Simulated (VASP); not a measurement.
# Gap, carriers and strain in CaS, part 3 of 8

Wanted: where the band edges of CaS lie, how heavy the carriers are and how strain moves the gap. The start is a cell from a database of measured crystal structures.

VASP 6.6.1, plane waves and PAW; the level of theory is named at each step.

Still holding for the runs below: LASPH is switched on together with spin-orbit coupling, so the change from the scalar run holds both.

So far, least gap on mesh and path (eV): step 3 (bands on a dense mesh, PBE) 2.35; step 5 (bands with spin-orbit coupling, PBE, spin-orbit coupling) 2.31.

The database entry behind the starting cell differs from later determinations by our own check (0.1 to 0.3 % short, probably kX units), so it need not match the best structure at ambient conditions.

## Step 6: Effective masses with spin-orbit coupling

Level of this step: PBE, spin-orbit coupling; plane waves and PAW (Ca_sv, S) (VASP).

The masses are taken again with the coupling, at the edges of the step before.

The input, INCAR:

```
SYSTEM = CaS
PREC = Accurate
ENCUT = 400
EDIFF = 1E-08
NELM = 100
ISMEAR = 0
SIGMA = 0.02
LREAL = .FALSE.
ALGO = Normal
GGA = PE
LNONCOLLINEAR = .TRUE.
MAGMOM = 0 0 0 0 0 0
NBANDS = 28
GGA_COMPAT = .FALSE.
LASPH = .TRUE.
LSORBIT = .TRUE.
LORBIT = 11
LWAVE = .FALSE.
LCHARG = .FALSE.
KPAR = 4
```

The input, POSCAR:

```
CaS
1.0
    0.0000000000      2.8430000000      2.8430000000
    2.8430000000      0.0000000000      2.8430000000
    2.8430000000      2.8430000000      0.0000000000
Ca S
1 1
Direct
    0.0000000000      0.0000000000      0.0000000000
    0.5000000000      0.5000000000      0.5000000000
```

The input, KPOINTS:

```
Automatic mesh
0
Gamma
8 8 8
0 0 0
```

The input, KPOINTS_OPT:

```
points round the band edges
26
Reciprocal
  0.0000000000   0.0000000000   0.0000000000 1
  0.5000000000   0.5000000000   0.0000000000 1
 -0.0000000000  -0.0036198200  -0.0036198200 1
  0.0000000000   0.0036198200   0.0036198200 1
 -0.0036198200   0.0000000000  -0.0036198200 1
  0.0036198200   0.0000000000   0.0036198200 1
 -0.0036198200  -0.0036198200   0.0000000000 1
  0.0036198200   0.0036198200   0.0000000000 1
 -0.0000000000  -0.0135743251  -0.0135743251 1
  0.0000000000   0.0135743251   0.0135743251 1
 -0.0135743251   0.0000000000  -0.0135743251 1
  0.0135743251   0.0000000000   0.0135743251 1
 -0.0135743251  -0.0135743251   0.0000000000 1
  0.0135743251   0.0135743251   0.0000000000 1
  0.5000000000   0.4963801800  -0.0036198200 1
  0.5000000000   0.5036198200   0.0036198200 1
  0.4963801800   0.5000000000  -0.0036198200 1
  0.5036198200   0.5000000000   0.0036198200 1
  0.4963801800   0.4963801800   0.0000000000 1
  0.5036198200   0.5036198200   0.0000000000 1
  0.5000000000   0.4864256749  -0.0135743251 1
  0.5000000000   0.5135743251   0.0135743251 1
  0.4864256749   0.5000000000  -0.0135743251 1
  0.5135743251   0.5000000000   0.0135743251 1
  0.4864256749   0.4864256749   0.0000000000 1
  0.5135743251   0.5135743251   0.0000000000 1
```

The projector-augmented-wave data sets are Ca_sv and S (PBE family, release 64).

Command:

```
mpirun -np 4 vasp_ncl
```

Log:

```text
[... set-up lines as in an earlier step ...]
 entering main loop
       N       E                     dE             d eps       ncg     rms          rms(c)
[... 12 cycles as in an earlier step ...]
DAV:  13    -0.103661296924E+02   -0.57352E-06   -0.13463E-06  2412   0.834E-03    0.635E-03
DAV:  14    -0.103661296681E+02    0.24319E-07   -0.70473E-07  2056   0.546E-03    0.451E-03
DAV:  15    -0.103661294168E+02    0.25121E-06   -0.44451E-08  1996   0.186E-03    0.274E-03
DAV:  16    -0.103661292894E+02    0.12749E-06   -0.15389E-08  1704   0.863E-04    0.754E-04
DAV:  17    -0.103661292839E+02    0.54667E-08   -0.16824E-09   900   0.290E-04
   1 F= -.10366129E+02 E0= -.10366129E+02  d E =-.522921E-48  mag=    -0.0000     0.0000    -0.0000
 Start KPOINTS_OPT (optional k-point list driver)
k-point batch [1-26\26]
       N       E                     dE             ncg
DAV:   1    -0.135356499610E+04   -0.77342E+04     1456
DAV:   2    -0.450969511352E+04   -0.31561E+04     1800
DAV:   3    -0.469591344850E+04   -0.18622E+03     2064
DAV:   4    -0.470424921928E+04   -0.83358E+01     2076
DAV:   5    -0.470441785357E+04   -0.16863E+00     1936
DAV:   6    -0.470441920051E+04   -0.13469E-02     1948
DAV:   7    -0.470441922489E+04   -0.24380E-04     1960
DAV:   8    -0.470441922549E+04   -0.60422E-06     2040
DAV:   9    -0.470441922551E+04   -0.13461E-07     1340
DAV:  10    -0.470441922551E+04   -0.11441E-08     1184
```

Run time: 19 s. Hardware: 4 MPI ranks of AMD EPYC 9R45, shared host; peak memory 1 GiB.

OUTCAR, selected parts (step 6):

```text
   NELECT =      16.0000    total number of electrons

 E-fermi :   2.9948

 k-point     1 :       0.0000    0.0000    0.0000
  band No.  band energies     occupation
    ...
     12       2.7001      1.00000
     13       2.7937      1.00000
     14       2.7937      1.00000
     15       2.7937      1.00000
     16       2.7937      1.00000
     17       6.9239      0.00000
     18       6.9239      0.00000
     19       6.9239      0.00000
     20       6.9239      0.00000
     21       6.9310      0.00000
    ...

  Total        0.2773038      0.2773038      0.2773038      0.0000000      0.0000000     -0.0000000
  in kB        9.6673153      9.6673153      9.6673153      0.0000000      0.0000000     -0.0000000
  external PRESSURE =       9.6673153 kB  Pullay stress =       0.0000000 kB

 POSITION                                       TOTAL-FORCE (eV/Angst)
 -----------------------------------------------------------------------------------
      0.00000      0.00000      0.00000         0.000000     -0.000000      0.000000
      2.84300      2.84300      2.84300        -0.000000      0.000000     -0.000000
 -----------------------------------------------------------------------------------
    total drift:                                0.000000      0.000000      0.000000

  FREE ENERGIE OF THE ION-ELECTRON SYSTEM (eV)
  ---------------------------------------------------
  free  energy   TOTEN  =       -10.3661292839 eV

  energy  without entropy=      -10.3661292839  energy(sigma->0) =      -10.36612928

 Spin-Orbit-Coupling matrix elements
 Ion:    1  E_soc:     -0.0058044
 Ion:    2  E_soc:     -0.0016943

 magnetization (x)
# of ion       s       p       d       tot
------------------------------------------
    1       -0.000   0.000   0.000   0.000
    2        0.000   0.000   0.000   0.000
--------------------------------------------------
tot         -0.000   0.000   0.000   0.000

 magnetization (y)
# of ion       s       p       d       tot
------------------------------------------
    1        0.000   0.000   0.000   0.000
    2        0.000   0.000   0.000   0.000
--------------------------------------------------
tot          0.000   0.000   0.000   0.000

 magnetization (z)
# of ion       s       p       d       tot
------------------------------------------
    1       -0.000   0.000   0.000  -0.000
    2       -0.000   0.000   0.000   0.000
--------------------------------------------------
tot         -0.000   0.000   0.000   0.000

[... 8 parts as in an earlier step ...]

[... 9 further parts left out ...]
```

This step gave:

- SCF cycles: 17
- pressure: 0.9667 GPa
- least direct gap at k: 0.5, 0.5, 0

The spin moment in the PAW sphere vanishes on all atoms.

On-site spin-orbit energy by atom:

| atom | on-site spin-orbit energy (eV) |
| --- | --- |
| Ca1 | -0.0058 |
| S2 | -0.0017 |

Central differences; holes have negative curvature. Effective masses along the Cartesian axes:

```
edge  band from the gap  direction  step (Å⁻¹)  mass (electron masses)
 VBM                 -1          x       0.008                  -1.192
 VBM                 -2          x       0.008                  -1.192
 VBM                 -3          x       0.008                 -0.3067
 VBM                 -4          x       0.008                 -0.3067
 VBM                 -1          y       0.008                  -1.192
 VBM                 -2          y       0.008                  -1.192
 VBM                 -3          y       0.008                 -0.3067
 VBM                 -4          y       0.008                 -0.3067
 VBM                 -1          z       0.008                  -1.192
 VBM                 -2          z       0.008                  -1.192
 VBM                 -3          z       0.008                 -0.3067
 VBM                 -4          z       0.008                 -0.3067
 VBM                 -1          x        0.03                  -1.195
 VBM                 -2          x        0.03                  -1.195
 VBM                 -3          x        0.03                  -0.318
 VBM                 -4          x        0.03                  -0.318
 VBM                 -1          y        0.03                  -1.195
 VBM                 -2          y        0.03                  -1.195
 VBM                 -3          y        0.03                  -0.318
 VBM                 -4          y        0.03                  -0.318
 VBM                 -1          z        0.03                  -1.195
 VBM                 -2          z        0.03                  -1.195
 VBM                 -3          z        0.03                  -0.318
 VBM                 -4          z        0.03                  -0.318
 CBM                  1          x       0.008                    0.31
 CBM                  2          x       0.008                    0.31
 CBM                  1          y       0.008                    0.31
 CBM                  2          y       0.008                    0.31
 CBM                  1          z       0.008                   1.444
 CBM                  2          z       0.008                   1.444
 CBM                  1          x        0.03                  0.3097
 CBM                  2          x        0.03                  0.3097
 CBM                  1          y        0.03                  0.3097
 CBM                  2          y        0.03                  0.3097
 CBM                  1          z        0.03                   1.421
 CBM                  2          z        0.03                   1.421
```

(Continued in part 4 of 8.)

[Lines on the potential files, build, host, timing and source positions are cut from VASP's logs without a mark.]

[Logs are printed without paths, hosts, clocks, repeated set-up lines and the standing remarks that a program may print on its own settings, such as how far it seeks lower states.]

[Hosts, paths, dates, database ids (printed as entryN), source tags and the programs' standing remarks are cut or masked in the printed files.]

[In band tables of VASP the shares of atoms and orbitals are scaled to a sum of 1 inside the atoms' spheres.]
